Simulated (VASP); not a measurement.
## SnBr3: accuracy against cost in the smearing and plane-wave cutoff

Aim: find what the smearing and plane-wave cutoff change for SnBr3, and what they cost. The series runs use r2SCAN, on a cell relaxed with PBE. The smearing tried: ISMEAR = 0, SIGMA = 0.01; ISMEAR = 0, SIGMA = 0.05; ISMEAR = 0, SIGMA = 0.1; ISMEAR = 0, SIGMA = 0.2; ISMEAR = 0, SIGMA = 0.5; ISMEAR = 2, SIGMA = 0.01; ISMEAR = 2, SIGMA = 0.05; ISMEAR = 2, SIGMA = 0.1; ISMEAR = 2, SIGMA = 0.2; ISMEAR = 2, SIGMA = 0.5; ISMEAR = -5. The plane-wave cutoff tried: ENCUT = 140; ENCUT = 180; ENCUT = 220; ENCUT = 240; ENCUT = 280; ENCUT = 310; ENCUT = 390; ENCUT = 480. The cell is invented: it takes the structure of a Materials Project entry for BaBr3 (space group 194 there), with some of its atoms replaced by other elements, volume scaled by an estimate. It may not be a known or stable phase.

Calculated with VASP 6.6.1; PBE; plane waves and PAW (Sn_d, Br), in the first sound run; inputs show where later runs differ.

This is a report of a sequence of runs, with most program output left out.

**1. Starting point**

Before any relaxation, the start is as follows. The structure is hexagonal, space group P6_3/mmc (No. 194). The conventional cell has a = 6.769 Å, b = 6.769 Å, c = 6.117 Å, α = 90.00°, β = 90.00°, γ = 120.00°. Nearest to Sn lie 6 Br at 3.38 Å. Br has 2 Br at 3.28 Å and 2 Sn at 3.38 Å nearest. It derives from BaBr3. it takes the structure of a Materials Project entry for BaBr3 (space group 194 there), with some of its atoms replaced by other elements, volume scaled by an estimate. Farther neighbours and most contacts between anions are not listed.

Structure file:

```cif
data_structure
_symmetry_space_group_name_H-M 'P6_3/mmc'
_symmetry_Int_Tables_number 194
_cell_length_a 6.7689
_cell_length_b 6.7689
_cell_length_c 6.1174
_cell_angle_alpha 90.000
_cell_angle_beta 90.000
_cell_angle_gamma 120.000
_cell_volume 242.74
loop_
_atom_site_label
_atom_site_type_symbol
_atom_site_symmetry_multiplicity
_atom_site_Wyckoff_symbol
_atom_site_fract_x
_atom_site_fract_y
_atom_site_fract_z
_atom_site_occupancy
Sn1 Sn 2 d 0.66667 0.33333 0.25000 1
Br1 Br 6 h 0.34368 0.17184 0.75000 1
```

**2. Rough relaxation of the start cell**

The start is only an estimate, so a cheap relaxation brings it near a minimum before any careful run. PBE, the usual starting point, adds the gradient of the density.

The input, INCAR:

```
SYSTEM = SnBr3
PREC = Normal
ENCUT = 400
EDIFF = 1E-05
NELM = 60
ISMEAR = -1
SIGMA = 0.05
LREAL = .FALSE.
ALGO = Fast
GGA = PE
NBANDS = 43
LORBIT = 11
LWAVE = .FALSE.
LCHARG = .FALSE.
KPAR = 2
NCORE = 2
IBRION = 2
NSW = 40
ISIF = 3
EDIFFG = -0.04
```

The input, POSCAR:

```
SnBr3
1.0
    6.7688930000      0.0000000000      0.0000000000
   -3.3844460000      5.8620330000      0.0000000000
    0.0000000000      0.0000000000      6.1174430000
Sn Br
2 6
Direct
    0.6666666700      0.3333333300      0.2500000000
    0.3333333300      0.6666666700      0.7500000000
    0.3436800100      0.1718400000      0.7500000000
    0.8281600000      0.1718400000      0.7500000000
    0.8281600000      0.6563199900      0.7500000000
    0.6563199900      0.8281600000      0.2500000000
    0.1718400000      0.8281600000      0.2500000000
    0.1718400000      0.3436800100      0.2500000000
```

The input, KPOINTS:

```
Automatic mesh
0
Gamma
3 3 3
0 0 0
```

The projector-augmented-wave data sets are Sn_d and Br (PBE family, release 64).

Launch:

```
$ mpirun -np 4 vasp_std
```

Run time: 30 s. Hardware: 4 MPI ranks of AMD EPYC 7R43, shared host; peak memory 0.6 GiB.

The k-mesh is coarse for a metal. This relaxation is a rough one on cheap settings, only to bring the start near its minimum. The run keeps the 24 symmetry operations of its start, so it cannot find a distortion of lower symmetry.

The steps of the relaxation:

| step | energy less that of the first step (eV) | largest force (eV/Å) | pressure (GPa) | volume (Å³) |
| --- | --- | --- | --- | --- |
| 1 | 0.0000 | 0.0181 | -2.26 | 242.74 |
| 2 | -0.1353 | 0.1020 | -0.57 | 228.00 |
| 3 | -0.1423 | 0.1251 | -0.01 | 224.30 |
| 4 | -0.1478 | 0.0674 | 0.00 | 223.79 |
| 5 | -0.1500 | 0.0160 | 0.01 | 223.33 |

| conventional cell, symmetrised | before | after | change |
| --- | --- | --- | --- |
| a (Å) | 6.769 | 6.594 | -2.6 % |
| b (Å) | 6.769 | 6.594 | -2.6 % |
| c (Å) | 6.117 | 5.932 | -3.0 % |
| volume (Å³/atom) | 30.34 | 27.92 | -8.0 % |

The atoms that moved most (Å, as changes of fractional coordinates times the final cell):

| atom | dx | dy | dz | length |
| --- | --- | --- | --- | --- |
| Br3 | -0.011 | -0.007 | 0.000 | 0.013 |
| Br6 | 0.011 | 0.007 | 0.000 | 0.013 |
| Br4 | 0.011 | -0.007 | 0.000 | 0.013 |
| Br7 | -0.011 | 0.007 | 0.000 | 0.013 |
| Br5 | 0.000 | 0.013 | 0.000 | 0.013 |
| Br8 | 0.000 | -0.013 | 0.000 | 0.013 |

Final coordinates:

```cif
data_structure
_symmetry_space_group_name_H-M 'P 1'
_symmetry_Int_Tables_number 1
_cell_length_a 6.5935
_cell_length_b 6.5935
_cell_length_c 5.9317
_cell_angle_alpha 90.000
_cell_angle_beta 90.000
_cell_angle_gamma 120.000
_cell_volume 223.33
loop_
_atom_site_label
_atom_site_type_symbol
_atom_site_fract_x
_atom_site_fract_y
_atom_site_fract_z
_atom_site_occupancy
Sn1 Sn 0.66667 0.33333 0.25000 1
Sn2 Sn 0.33333 0.66667 0.75000 1
Br3 Br 0.34137 0.17068 0.75000 1
Br4 Br 0.82932 0.17068 0.75000 1
Br5 Br 0.82932 0.65863 0.75000 1
Br6 Br 0.65863 0.82932 0.25000 1
Br7 Br 0.17068 0.82932 0.25000 1
Br8 Br 0.17068 0.34137 0.25000 1
```

Numbers from this step:

```yaml
electrons: 70
bands: 43
irreducible_k_points: 6
symmetry_operations: 24
free_energy_toten: -19.07 eV
energy_at_zero_smearing: -19.04 eV
fermi_energy: 2.978 eV
pressure: 0.005734 GPa
metallic: yes
scf_cycles_over_all_ionic_steps: 44
```

It ends with a largest force of 0.016 eV/Å and a pressure of 0.01 GPa.

**3. Second relaxation**

The basis stayed that of the start cell while the cell moved. A rerun from the cell reached resets it; the error of the finite cutoff stays.

INCAR is that of step 2.

The input, POSCAR:

```
SnBr3
1.0
    6.5935221951     -0.0000000151      0.0000000000
   -3.2967606235      5.7101574583      0.0000000000
    0.0000000000      0.0000000000      5.9317189009
Sn Br
2 6
Direct
    0.6666666700      0.3333333300      0.2500000000
    0.3333333300      0.6666666700      0.7500000000
    0.3413663704      0.1706831802      0.7500000000
    0.8293168198      0.1706831802      0.7500000000
    0.8293168198      0.6586336296      0.7500000000
    0.6586336296      0.8293168198      0.2500000000
    0.1706831802      0.8293168198      0.2500000000
    0.1706831802      0.3413663704      0.2500000000
```

KPOINTS is that of step 2.

Launch:

```
$ mpirun -np 4 vasp_std
```

Run time: 7.6 s. Hardware: 4 MPI ranks; peak memory 0.49 GiB; 28 s of CPU time.

Little changed from the start: no atom moved by 0.005 Å and no cell edge by 0.1 %.

Numbers from this step:

```
energy at zero smearing         : -19.03 eV
Fermi energy                    : 2.979 eV
pressure                        : -0.03958 GPa
SCF cycles over all ionic steps : 14
```

It ends with a largest force of 0.016 eV/Å and a pressure of -0.04 GPa. The volume moved by under 0.01 %: the run met its threshold at the first step.

**4. Smearing: ISMEAR = 0, SIGMA = 0.01**

This step: r2SCAN; plane waves and PAW (Sn_d, Br); invented cell (VASP 6.6.1).

Smearing steadies the sum over the Fermi surface at the price of an entropy term. r2SCAN adds the kinetic-energy density, costs more than a GGA and is run with LASPH.

The input, INCAR:

```
SYSTEM = SnBr3
PREC = Accurate
ENCUT = 400
EDIFF = 1E-06
NELM = 100
ISMEAR = 0
SIGMA = 0.01
LREAL = .FALSE.
ALGO = Normal
METAGGA = R2SCAN
LASPH = .TRUE.
NBANDS = 43
LORBIT = 11
LWAVE = .FALSE.
LCHARG = .FALSE.
KPAR = 4
ISIF = 2
```

POSCAR is that of step 3.

The input, KPOINTS:

```
Automatic mesh
0
Gamma
4 4 4
0 0 0
```

Launch:

```
$ mpirun -np 4 vasp_std
```

It took 2.2 min on 4 MPI ranks; peak memory 1.2 GiB; 8.6 min of CPU time.

The PAW data sets were made with PBE, which is usual practice but a small mismatch for other functionals.

Numbers from this step:

```yaml
scf_cycles: 16
irreducible_k_points: 12
free_energy_toten: -130.5766 eV
energy_at_zero_smearing: -130.5762 eV
fermi_energy: 2.596 eV
pressure: -0.5059 GPa
```

The series starts at -16.3220 eV an atom and -0.51 GPa, after 16 cycles in 2.2 min. The entropy term T·S comes to 0.10 meV an atom in size.

**5. Smearing: ISMEAR = 0, SIGMA = 0.05**

INCAR: that of step 4 with these lines changed.

```diff
@@ -6,3 +6,3 @@
 ISMEAR = 0
-SIGMA = 0.01
+SIGMA = 0.05
 LREAL = .FALSE.
```

POSCAR is that of step 4.

KPOINTS is that of step 4.

Launch:

```
$ mpirun -np 4 vasp_std
```

It took 2.2 min on 4 MPI ranks; peak memory 1.3 GiB.

Against the run before the energy at zero width moves by -0.21 meV an atom and the pressure by +0.01 GPa, after 16 cycles in 2.2 min. The entropy term T·S comes to 0.98 meV an atom in size.

**6. Smearing: ISMEAR = 0, SIGMA = 0.1**

INCAR: that of step 5 with these lines changed.

```diff
@@ -6,3 +6,3 @@
 ISMEAR = 0
-SIGMA = 0.05
+SIGMA = 0.1
 LREAL = .FALSE.
```

POSCAR is that of step 5.

KPOINTS is that of step 5.

Launch:

```
$ mpirun -np 4 vasp_std
```

Run time: 2.2 min. Hardware: 4 MPI ranks; peak memory 1.2 GiB; 9 min of CPU time.

Against the run before the energy at zero width stays within 0.01 meV an atom; the pressure moves by +0.02 GPa, after 16 cycles in 2.2 min. The entropy term T·S comes to 3.82 meV an atom in size.

**7. Smearing: ISMEAR = 0, SIGMA = 0.2**

INCAR: that of step 6 with these lines changed.

```diff
@@ -6,3 +6,3 @@
 ISMEAR = 0
-SIGMA = 0.1
+SIGMA = 0.2
 LREAL = .FALSE.
```

POSCAR is that of step 6.

KPOINTS is that of step 6.

Launch:

```
$ mpirun -np 4 vasp_std
```

Wall time 2.3 min (4 MPI ranks); peak memory 1.2 GiB; 9.2 min of CPU time.

Against the run before the energy at zero width moves by +0.23 meV an atom and the pressure by +0.07 GPa, after 16 cycles in 2.3 min. The entropy term T·S comes to 16.34 meV an atom in size.

**8. Smearing: ISMEAR = 0, SIGMA = 0.5**

INCAR: that of step 7 with these lines changed.

```diff
@@ -6,3 +6,3 @@
 ISMEAR = 0
-SIGMA = 0.2
+SIGMA = 0.5
 LREAL = .FALSE.
```

POSCAR is that of step 7.

KPOINTS is that of step 7.

Launch:

```
$ mpirun -np 4 vasp_std
```

It took 2.2 min on 4 MPI ranks; peak memory 1.2 GiB; 8.8 min of CPU time.

Against the run before the energy at zero width moves by -4.81 meV an atom and the pressure by +0.30 GPa, after 16 cycles in 2.2 min. The entropy term T·S comes to 84.75 meV an atom in size.

**9. Smearing: ISMEAR = 2, SIGMA = 0.01**

INCAR: that of step 8 with these lines changed.

```diff
@@ -5,4 +5,4 @@
 NELM = 100
-ISMEAR = 0
-SIGMA = 0.5
+ISMEAR = 2
+SIGMA = 0.01
 LREAL = .FALSE.
```

POSCAR is that of step 8.

KPOINTS is that of step 8.

Launch:

```
$ mpirun -np 4 vasp_std
```

Elapsed: 2.4 min, on 4 MPI ranks; peak memory 1.2 GiB.

Against the first of the series the energy at zero width moves by -0.01 meV an atom while the pressure stays within 0.01 GPa, after 16 cycles in 2.4 min. The entropy term T·S comes to 0.02 meV an atom in size.

**10. Smearing: ISMEAR = 2, SIGMA = 0.05**

INCAR: that of step 9 with these lines changed.

```diff
@@ -6,3 +6,3 @@
 ISMEAR = 2
-SIGMA = 0.01
+SIGMA = 0.05
 LREAL = .FALSE.
```

POSCAR is that of step 9.

KPOINTS is that of step 9.

Launch:

```
$ mpirun -np 4 vasp_std
```

Wall time 2.2 min (4 MPI ranks); peak memory 1.2 GiB; 8.9 min of CPU time.

Against the run before the energy at zero width moves by -0.05 meV an atom and the pressure by +0.01 GPa, after 16 cycles in 2.2 min. The entropy term T·S comes to 0.25 meV an atom in size.

**11. Smearing: ISMEAR = 2, SIGMA = 0.1**

INCAR: that of step 10 with these lines changed.

```diff
@@ -6,3 +6,3 @@
 ISMEAR = 2
-SIGMA = 0.05
+SIGMA = 0.1
 LREAL = .FALSE.
```

POSCAR is that of step 10.

KPOINTS is that of step 10.

Launch:

```
$ mpirun -np 4 vasp_std
```

It took 2.3 min on 4 MPI ranks; peak memory 1.2 GiB.

Against the run before the energy at zero width moves by -0.18 meV an atom while the pressure stays within 0.01 GPa, after 16 cycles in 2.3 min. The entropy term T·S comes to 0.08 meV an atom in size.

**12. Smearing: ISMEAR = 2, SIGMA = 0.2**

INCAR: that of step 11 with these lines changed.

```diff
@@ -6,3 +6,3 @@
 ISMEAR = 2
-SIGMA = 0.1
+SIGMA = 0.2
 LREAL = .FALSE.
```

POSCAR is that of step 11.

KPOINTS is that of step 11.

Launch:

```
$ mpirun -np 4 vasp_std
```

Elapsed: 2.6 min, on 4 MPI ranks; peak memory 1.2 GiB; 10 min of CPU time.

Against the run before the energy at zero width moves by +0.10 meV an atom and the pressure by -0.01 GPa, after 16 cycles in 2.6 min. The entropy term T·S comes to 0.86 meV an atom in size.

**13. Smearing: ISMEAR = 2, SIGMA = 0.5**

INCAR: that of step 12 with these lines changed.

```diff
@@ -6,3 +6,3 @@
 ISMEAR = 2
-SIGMA = 0.2
+SIGMA = 0.5
 LREAL = .FALSE.
```

POSCAR is that of step 12.

KPOINTS is that of step 12.

Launch:

```
$ mpirun -np 4 vasp_std
```

Run time: 2.5 min. Hardware: 4 MPI ranks; peak memory 1.2 GiB; 9.7 min of CPU time.

Against the run before the energy at zero width moves by -0.22 meV an atom and the pressure by +0.04 GPa, after 16 cycles in 2.5 min. The entropy term T·S comes to 1.14 meV an atom in size.

**14. Smearing: ISMEAR = -5**

INCAR: that of step 13 with these lines changed.

```diff
@@ -5,4 +5,4 @@
 NELM = 100
-ISMEAR = 2
-SIGMA = 0.5
+ISMEAR = -5
+SIGMA = 0.05
 LREAL = .FALSE.
```

POSCAR is that of step 13.

KPOINTS is that of step 13.

Launch:

```
$ mpirun -np 4 vasp_std
```

Wall time 2.4 min (4 MPI ranks); peak memory 1.3 GiB; 9.3 min of CPU time.

With tetrahedra the forces and stress of a metal are not exact derivatives of the energy.

Against the first of the series the energy at zero width moves by +1.15 meV an atom and the pressure by +0.01 GPa, after 15 cycles in 2.4 min.

**15. The smearing series as a table**

This step: convergence of r2SCAN results with the smearing; plane waves and PAW; invented cell (VASP 6.6.1).

This step runs nothing: it gathers the runs above.

One cell and one 4×4×4 mesh. Free energy against width, by row:

| Gaussian width σ (eV) | free energy less that at the narrowest width (meV/atom) |
| --- | --- |
| 0.01 | 0 |
| 0.05 | -0.65 |
| 0.1 | -2.07 |
| 0.2 | -8.09 |
| 0.5 | -47.11 |

Differences are taken from the run with ISMEAR = 0, SIGMA = 0.01. Results of the series, by row:

| setting | status | energy less the reference (meV/atom) | pressure (GPa) | largest force difference (meV/Å) | SCF cycles | wall time (s) |
| --- | --- | --- | --- | --- | --- | --- |
| ISMEAR = 0, SIGMA = 0.01 | converged | 0 | -0.5059 | 0 | 16 | 130 |
| ISMEAR = 0, SIGMA = 0.05 | converged | -0.2063 | -0.5008 | 0.41 | 16 | 132 |
| ISMEAR = 0, SIGMA = 0.1 | converged | -0.2066 | -0.4842 | 2.179 | 16 | 135 |
| ISMEAR = 0, SIGMA = 0.2 | converged | 0.02767 | -0.4098 | 11.43 | 16 | 138 |
| ISMEAR = 0, SIGMA = 0.5 | converged | -4.787 | -0.1091 | 21.51 | 16 | 134.1 |
| ISMEAR = 2, SIGMA = 0.01 | converged | -0.006264 | -0.5083 | 0.338 | 16 | 142 |
| ISMEAR = 2, SIGMA = 0.05 | converged | -0.05528 | -0.503 | 0.533 | 16 | 134 |
| ISMEAR = 2, SIGMA = 0.1 | converged | -0.2355 | -0.5063 | 1.565 | 16 | 137 |
| ISMEAR = 2, SIGMA = 0.2 | converged | -0.1345 | -0.5131 | 0.472 | 16 | 153.1 |
| ISMEAR = 2, SIGMA = 0.5 | converged | -0.3581 | -0.4729 | 22.3 | 16 | 147 |
| ISMEAR = -5 | converged | 1.145 | -0.4958 | 2.701 | 15 | 141 |

**16. Plane-wave cutoff: ENCUT = 140**

This step: r2SCAN; plane waves and PAW (Sn_d, Br); invented cell (VASP 6.6.1).

The basis grows with ENCUT, and energy and stress both move with it.

INCAR: that of step 14 with these lines changed.

```diff
@@ -2,6 +2,6 @@
 PREC = Accurate
-ENCUT = 400
+ENCUT = 140
 EDIFF = 1E-06
 NELM = 100
-ISMEAR = -5
+ISMEAR = -1
 SIGMA = 0.05
```

POSCAR is that of step 14.

KPOINTS is that of step 14.

Launch:

```
$ mpirun -np 4 vasp_std
```

Run time: 38 s. Hardware: 4 MPI ranks; peak memory 0.46 GiB.

Numbers from this step:

```
SCF cycles              : 14
free energy (TOTEN)     : -115.5682 eV
energy at zero smearing : -115.5420 eV
Fermi energy            : 2.738 eV
pressure                : -109.6 GPa
```

The series starts at -14.4428 eV an atom and -109.63 GPa, after 14 cycles in 38 s.

(Continued in part 2 of 2.)

[Lines on the potential files, build, host, timing and source positions are cut from VASP's logs without a mark.]

[Logs are printed without paths, hosts, clocks, repeated set-up lines and the standing remarks that a program may print on its own settings, such as how far it seeks lower states.]

[Hosts, paths, dates, database ids (printed as entryN), source tags and the programs' standing remarks are cut or masked in the printed files.]

[A measured line is paired with the nearest computed mode of its activity, which favours agreement.]

[In band tables of VASP the shares of atoms and orbitals are scaled to a sum of 1 inside the atoms' spheres.]
